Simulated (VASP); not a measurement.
# YbAl2 (Fd-3m) in VASP: single point with LDA

Aim: the single point of YbAl2 with LDA.

Program: VASP 6.6.1. These are calculated values, not measurements. Logs are shortened: lines on timing, memory, paths and dates and some standing lists are left out, and cuts for length are marked.

### Step 1. The cell of the first run

It takes space group Fd-3m (No. 227, cubic). The conventional cell has a = 7.973 Å, b = 7.973 Å, c = 7.973 Å, α = 90.00°, β = 90.00°, γ = 90.00°. Within 4.3 Å of Yb (site symmetry -43m) lie 12 Al at 3.31 Å and 4 Yb at 3.45 Å. Within 3.7 Å of Al (site symmetry -3m) lie 6 Al at 2.82 Å and 6 Yb at 3.31 Å.

### Step 2. Single point, LDA

INCAR

```
ALGO = Normal
EDIFF = 1E-6
ENCUT = 600
GGA = CA
GGA_COMPAT = F
ISIF = 2
ISMEAR = 0
LASPH = T
LCHARG = T
LELF = T
LMAXMIX = 6
LREAL = F
LVHAR = T
LWAVE = F
NBANDS = 39
NELM = 200
PREC = Accurate
SIGMA = 0.05
```

KPOINTS

```
k-points
0
Gamma
  5 5 5
```

POSCAR

```
YbAl2
1.0
    0.0000000000      3.9865250000      3.9865250000
    3.9865250000      0.0000000000      3.9865250000
    3.9865250000      3.9865250000      0.0000000000
Yb Al
2 4
Direct
    0.7500000000      0.7500000000      0.7500000000
    0.5000000000      0.5000000000      0.5000000000
    0.1250000000      0.6250000000      0.1250000000
    0.1250000000      0.1250000000      0.1250000000
    0.6250000000      0.1250000000      0.1250000000
    0.1250000000      0.1250000000      0.6250000000
```

Potentials or basis: VASP PAW PBE potentials, release 64 (Yb, Al).

Launch:

```sh
cat potpaw_PBE.64/Yb/POTCAR potpaw_PBE.64/Al/POTCAR > POTCAR
mpirun -np 1 vasp_std > vasp.out
```

OUTCAR:

```text
EDIFF = 1E-6
   ENCUT = 600
   GGA = CA
   ISIF = 2
   ISMEAR = 0
   LASPH = T
   LREAL = F
   NELM = 200
   PREC = Accurate

 ion  position               nearest neighbor table
   1  0.750  0.750  0.750-   3 3.31   5 3.31   6 3.31   3 3.31   4 3.31   5 3.31   4 3.31   5 3.31
                             6 3.31   3 3.31   4 3.31   6 3.31   2 3.45   2 3.45   2 3.45   2 3.45
   2  0.500  0.500  0.500-   3 3.31   4 3.31   6 3.31   4 3.31   5 3.31   6 3.31   3 3.31   4 3.31
                             5 3.31   3 3.31   5 3.31   6 3.31   1 3.45   1 3.45   1 3.45   1 3.45
   3  0.125  0.625  0.125-   4 2.82   6 2.82   4 2.82   5 2.82   6 2.82   5 2.82   1 3.31   1 3.31
                             2 3.31   1 3.31   2 3.31   2 3.31
   4  0.125  0.125  0.125-   3 2.82   5 2.82   6 2.82   6 2.82   3 2.82   5 2.82   2 3.31   1 3.31
                             2 3.31   1 3.31   2 3.31   1 3.31
   5  0.625  0.125  0.125-   4 2.82   6 2.82   3 2.82   3 2.82   4 2.82   6 2.82   1 3.31   2 3.31
                             1 3.31   2 3.31   1 3.31   2 3.31
   6  0.125  0.125  0.625-   4 2.82   3 2.82   4 2.82   5 2.82   3 2.82   5 2.82   1 3.31   2 3.31
                             2 3.31   1 3.31   2 3.31   1 3.31

  LATTYP: Found a face centered cubic cell.
 ALAT       =     7.9730500000

  Lattice vectors:

 A1 = (   0.0000000000,   3.9865250000,   3.9865250000)
 A2 = (   3.9865250000,   0.0000000000,   3.9865250000)
 A3 = (   3.9865250000,   3.9865250000,   0.0000000000)

Analysis of symmetry for initial positions (statically):
=====================================================================
 Subroutine PRICEL returns:
 Original cell was already a primitive cell.

 Routine SETGRP: Setting up the symmetry group for a
 face centered cubic supercell.

 Subroutine GETGRP returns: Found 48 space group operations
 (whereof 24 operations were pure point group operations)
 out of a pool of 48 trial point group operations.

The static configuration has the point symmetry T_d .
 The point group associated with its full space group is O_h .

Analysis of symmetry for dynamics (positions and initial velocities):
=====================================================================
 Subroutine PRICEL returns:
 Original cell was already a primitive cell.

 Routine SETGRP: Setting up the symmetry group for a
 face centered cubic supercell.

 Subroutine GETGRP returns: Found 48 space group operations
 (whereof 24 operations were pure point group operations)
 out of a pool of 48 trial point group operations.

The dynamic configuration has the point symmetry T_d .
 The point group associated with its full space group is O_h .

 Subroutine INISYM returns: Found 48 space group operations
 (whereof 24 operations are pure point group operations),
 and found     1 'primitive' translations

----------------------------------------------------------------------------------------

                                     Primitive cell

  volume of cell :     126.7108

  direct lattice vectors                    reciprocal lattice vectors
     0.000000000  3.986525000  3.986525000    -0.125422517  0.125422517  0.125422517
     3.986525000  0.000000000  3.986525000     0.125422517 -0.125422517  0.125422517
     3.986525000  3.986525000  0.000000000     0.125422517  0.125422517 -0.125422517

  length of vectors
     5.637797722  5.637797722  5.637797722     0.217238172  0.217238172  0.217238172

  position of ions in fractional coordinates (direct lattice)
     0.750000000  0.750000000  0.750000000
     0.500000000  0.500000000  0.500000000
     0.125000000  0.625000000  0.125000000
     0.125000000  0.125000000  0.125000000
     0.625000000  0.125000000  0.125000000
     0.125000000  0.125000000  0.625000000

  ion indices of the primitive-cell ions
   primitive index   ion index
                 1           1
                 2           2
                 3           3
                 4           4
                 5           5
                 6           6

----------------------------------------------------------------------------------------

 KPOINTS: k-points

Automatic generation of k-mesh.
 Grid dimensions read from file:
 generate k-points for:    5    5    5

 Generating k-lattice:

  Cartesian coordinates                     Fractional coordinates (reciprocal lattice)
    -0.025084503  0.025084503  0.025084503     0.200000000  0.000000000  0.000000000
     0.025084503 -0.025084503  0.025084503     0.000000000  0.200000000  0.000000000
     0.025084503  0.025084503 -0.025084503     0.000000000  0.000000000  0.200000000

  Length of vectors
     0.043447634  0.043447634  0.043447634

  Shift w.r.t. Gamma in fractional coordinates (k-lattice)
     0.000000000  0.000000000  0.000000000

 Subroutine IBZKPT returns following result:
 ===========================================

 Found     10 irreducible k-points:

 Following reciprocal coordinates:
            Coordinates               Weight
  0.000000  0.000000  0.000000      1.000000
  0.200000  0.000000  0.000000      8.000000
  0.400000  0.000000  0.000000      8.000000
  0.200000  0.200000  0.000000      6.000000
  0.400000  0.200000  0.000000     24.000000
 -0.400000  0.200000  0.000000     24.000000
 -0.200000  0.200000  0.000000     12.000000
  0.400000  0.400000  0.000000      6.000000
 -0.400000  0.400000  0.000000     12.000000
 -0.400000  0.400000  0.200000     24.000000
   k-points           NKPTS =     10   k-points in BZ     NKDIM =     10   number of bands    NBANDS=     39
   number of dos      NEDOS =    301   number of ions     NIONS =      6
   total plane-waves  NPLWV = 110592
   dimension x,y,z NGX =    48 NGY =   48 NGZ =   48
   dimension x,y,z NGXF=    96 NGYF=   96 NGZF=   96
   ions per type =               2   4
   NGX,Y,Z   is equivalent  to a cutoff of  14.15, 14.15, 14.15 a.u.
   NGXF,Y,Z  is equivalent  to a cutoff of  28.31, 28.31, 28.31 a.u.
 SYSTEM =  unknown system
   PREC   = accura    normal or accurate (medium, high low for compatibility)
   ISTART =      0    job   : 0-new  1-cont  2-samecut
   ICHARG =      2    charge: 1-file 2-atom 10-const
   ISPIN  =      1    spin polarized calculation?
   LNONCOLLINEAR =      F non collinear calculations
   LSORBIT =      F    spin-orbit coupling
   LASPH  =      T    aspherical Exc in radial PAW
   ENCUT  =  600.0 eV  44.10 Ry    6.64 a.u.  11.26 11.26 11.26*2*pi/ulx,y,z
   NELM   =    200;   NELMIN=  2; NELMDL= -5     # of ELM steps
   EDIFF  = 0.1E-05   stopping-criterion for ELM
   LREAL  =      F    real-space projection
   EDIFFG = 0.1E-04   stopping-criterion for IOM
   NSW    =      0    number of steps for IOM
   IBRION =     -1    ionic relax: 0-MD 1-quasi-New 2-CG
   NFREE  =      0    steps in history (QN), initial steepest desc. (CG)
   ISIF   =      2    stress and relaxation
   ISYM   =      2    0-nonsym 1-usesym 2-fastsym
   POTIM  = 0.5000    time-step for ionic-motion
   TEBEG  =    0.0;   TEEND  =   0.0 temperature during run
   PSTRESS=    0.0 pullay stress
   NELECT =      60.0000    total number of electrons
   NUPDOWN=      -1.0000    fix difference up-down
   EMIN   =  10.00;   EMAX   =-10.00  energy-range for DOS
   EFERMI =   0.00;   METHOD = LEGACY
   ISMEAR =     0;   SIGMA  =   0.05  broadening in eV -4-tet -1-fermi 0-gaus
   EFERMI_NEDOS =   21; number of points for ismear=-14 and -15
   IALGO  =     38    algorithm
   IMIX   =      4    mixing-type and parameters
     AMIX     =   0.40;   BMIX     =  1.00
     AMIX_MAG =   1.60;   BMIX_MAG =  1.00
  volume/ion in A,a.u.               =      21.12       142.51
  Fermi-wavevector in a.u.,A,eV,Ry     =   1.276010  2.411309 22.153028  1.628202
  Thomas-Fermi vector in A             =   2.408690
   LORBIT       =      0    0 simple, 1 ext, 2 COOP (PROOUT), +10 PAW based schemes
   GGA     = CA    functional components
   LHFCALC =     F    Hartree Fock is set to
   AEXX    =    0.0000 exact exchange contribution
   IVDW    =     0    specifies the selected vdW correction
   LEPSILON=     F    determine dielectric tensor
   LRPA    =     F    only Hartree local field effects (RPA)
 non-spin polarized calculation
 Gauss-broadening in eV      SIGMA  =   0.05
  energy-cutoff  :      600.00
  volume of cell :      126.71
 maximum number of plane-waves:      4279
 NGX is ok and might be reduce to    48
   NGX = 23   NGY = 23   NGZ = 23

 number of electron      59.9999996 magnetization

 Free energy of the ion-electron system (eV)
  ---------------------------------------------------
  ext. energy  EPLUGINS =         0.00000000
  ---------------------------------------------------
  free energy    TOTEN  =       -27.62820077 eV

  energy without entropy =      -27.62258655  energy(sigma->0) =      -27.62539366

 E-fermi :   4.6943     XC(G=0): -10.4742

 val. band max:        4.6479777041   @ k =  -0.4000   0.4000   0.2000
 cond. band min:       4.7136996817   @ k =  -0.4000   0.4000   0.0000
 fundamental gap:      0.0657219776
 Fermi energy:         4.6942637902

 k-point     1 :       0.0000    0.0000    0.0000
  band No.  band energies     occupation
      1     -46.4900      2.00000
      2     -46.4596      2.00000
      3     -19.0867      2.00000
      4     -19.0867      2.00000
      5     -19.0867      2.00000
      6     -18.9007      2.00000
[... 31 lines left out ...]
     38       9.6057      0.00000
     39       9.6490      0.00000

 k-point     2 :       0.2000    0.0000    0.0000
  band No.  band energies     occupation
      1     -46.4879      2.00000
      2     -46.4618      2.00000
      3     -19.0951      2.00000
      4     -19.0951      2.00000
      5     -19.0875      2.00000
      6     -18.9029      2.00000
[... 325 lines left out ...]
     38       8.3957      0.00000
     39       9.2424      0.00000

 k-point    10 :      -0.4000    0.4000    0.2000
  band No.  band energies     occupation
      1     -46.4786      2.00000
      2     -46.4710      2.00000
      3     -19.1345      2.00000
      4     -19.1256      2.00000
      5     -19.0275      2.00000
      6     -18.9661      2.00000
[... 31 lines left out ...]
     38       8.3730      0.00000
     39       8.9016      0.00000

------------------------ aborting loop because EDIFF is reached ----------------------------------------

  FORCE on cell =-STRESS in cart. coord.  units (eV):
  Direction    XX          YY          ZZ          XY          YZ          ZX
  --------------------------------------------------------------------------------------
  -------------------------------------------------------------------------------------
  Total       -4.8323263     -4.8323263     -4.8323263     -0.0000000     -0.0000000     -0.0000000
  in kB      -61.1017093    -61.1017093    -61.1017093     -0.0000000     -0.0000000     -0.0000000
  external PRESSURE =     -61.1017093 kB  Pullay stress =       0.0000000 kB

 VOLUME and BASIS-vectors are now :
 -----------------------------------------------------------------------------
  energy-cutoff  :      600.00
  volume of cell :      126.71
      direct lattice vectors                 reciprocal lattice vectors
     0.000000000  3.986525000  3.986525000    -0.125422517  0.125422517  0.125422517
     3.986525000  0.000000000  3.986525000     0.125422517 -0.125422517  0.125422517
     3.986525000  3.986525000  0.000000000     0.125422517  0.125422517 -0.125422517

 POSITION                                       TOTAL-FORCE (eV/Angst)
 -----------------------------------------------------------------------------------
      5.97979      5.97979      5.97979         0.000000     -0.000000     -0.000000
      3.98652      3.98652      3.98652        -0.000000     -0.000000      0.000000
      2.98989      0.99663      2.98989        -0.000000      0.000000     -0.000000
      0.99663      0.99663      0.99663        -0.000000      0.000000     -0.000000
      0.99663      2.98989      2.98989        -0.000000      0.000000     -0.000000
      2.98989      2.98989      0.99663        -0.000000      0.000000     -0.000000
 -----------------------------------------------------------------------------------
    total drift:                               -0.000000     -0.000000     -0.000000

  FREE ENERGIE OF THE ION-ELECTRON SYSTEM (eV)
  ---------------------------------------------------
  free  energy   TOTEN  =       -27.6282007718 eV

  energy  without entropy=      -27.6225865545  energy(sigma->0) =      -27.62539366
```

Wall time 5.6 min (1 thread of AMD EPYC 7R13 (Zen 3), shared host); peak memory 0.27 GiB.

Results:

- Free energy: -27.6282 eV
- Pressure: -6.1 GPa
- Band gap on the k mesh: zero (bands 30 and 31 overlap by 0.70 eV)

Caveat: the cell stands under tension; the PAW data sets were made with another functional, which shifts forces and pressure a little; spin-orbit coupling is left out, which moves the levels of the heavy elements.

The gap in the log of VASP goes by the Fermi energy; the results here count the filled bands.